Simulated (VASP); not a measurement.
Here is a VASP 6.6.1 calculation.

The input POSCAR:

```
Si11PN16
1.0
    7.6633883346      0.0000000000      0.0000000000
   -3.8316941673      6.6366889768      0.0000000000
    0.0000000000      0.0000000000      5.8522779955
Si N P
11 16 1
Direct
    0.2335763467      0.8280963223      0.3740063215
    0.4138610871      0.2334445504      0.1272215209
    0.8279930929      0.5977564750      0.1269789592
    0.1752428365      0.4097065774      0.3777082574
    0.5956228708      0.7705121800      0.3743229926
    0.7725351990      0.1753714021      0.1260409533
    0.2333825720      0.8280306400      0.8774378646
    0.8256575707      0.5980291355      0.6267551275
    0.1751711245      0.4097246833      0.8718907397
    0.5956756697      0.7707342886      0.8746547723
    0.7666089266      0.1715809829      0.6257597309
    0.3349180783      0.6695910100      0.3739868668
    0.6721890918      0.3363033175      0.1295149186
    0.9711781702      0.6714363294      0.3789775252
    0.2995604274      0.9733876533      0.1261184870
    0.6683562165      0.6988101059      0.1246031861
    0.3352429506      0.3003500962      0.3876948385
    0.0372683432      0.3279419391      0.1247575026
    0.7002515452      0.0313298383      0.3750399358
    0.3348754630      0.6697031338      0.8702491610
    0.6576419060      0.3305084325      0.6286646001
    0.9708632641      0.6708121077      0.8752023857
    0.3050066090      0.9818065414      0.6261910933
    0.6702941125      0.7019321026      0.6247085270
    0.3352669455      0.3001280811      0.8660557862
    0.0284539192      0.3326701872      0.6246110400
    0.7004514229      0.0316427882      0.8760686407
    0.4086392093      0.2328157629      0.6270291068
```

Contents of INCAR.step1:

```
  PREC = Accurate
  ENCUT = 580
  ISMEAR = -1
  SIGMA = 0.01
  LREAL = False
  LASPH = True
  NELM = 120
  NELECT = 128.0
  NBANDS = 84
  GGA = PE
  ALGO = Normal
  EDIFF = 1E-5
  LWAVE = True
  LCHARG = False
  GGA_COMPAT = False
```

The input INCAR.step2:

```
  PREC = Accurate
  ENCUT = 580
  EDIFF = 1E-6
  ISMEAR = -1
  SIGMA = 0.01
  LREAL = False
  LASPH = True
  NELM = 120
  ALGO = Normal
  ISIF = 2
  LWAVE = False
  LCHARG = True
  METAGGA = R2SCAN
  LMIXTAU = True
  LELF = True
  LVHAR = True
  NELECT = 128.0
  NBANDS = 84
  ISTART = 1
  GGA_COMPAT = False
```

File KPOINTS:

```
Automatic mesh
0
Gamma
  1 1 1
  0.25 0.25 0.25
```

Potentials or basis: VASP PAW PBE potentials, release 64 (Si, N, P).

Command:

```sh
$ cat potpaw_PBE.64/Si/POTCAR potpaw_PBE.64/N/POTCAR potpaw_PBE.64/P/POTCAR > POTCAR
$ cp INCAR.step1 INCAR
$ mpirun -np 1 vasp_std > vasp.out
$ cp INCAR.step2 INCAR
$ mpirun -np 1 vasp_std > vasp.out
```

(1) Estimate the largest force.

Results:

(1) 0.255 eV/Å.

Caveat: the cell carries a net charge on a neutralising background, which shifts energy and pressure; the PAW data sets were made with another functional, which shifts forces and pressure a little.

Timing: the r2SCAN single point behind this (28 atoms in its input) took 16 min (wall time) on one MPI rank of AMD EPYC (Zen 3). The host was shared with other jobs.
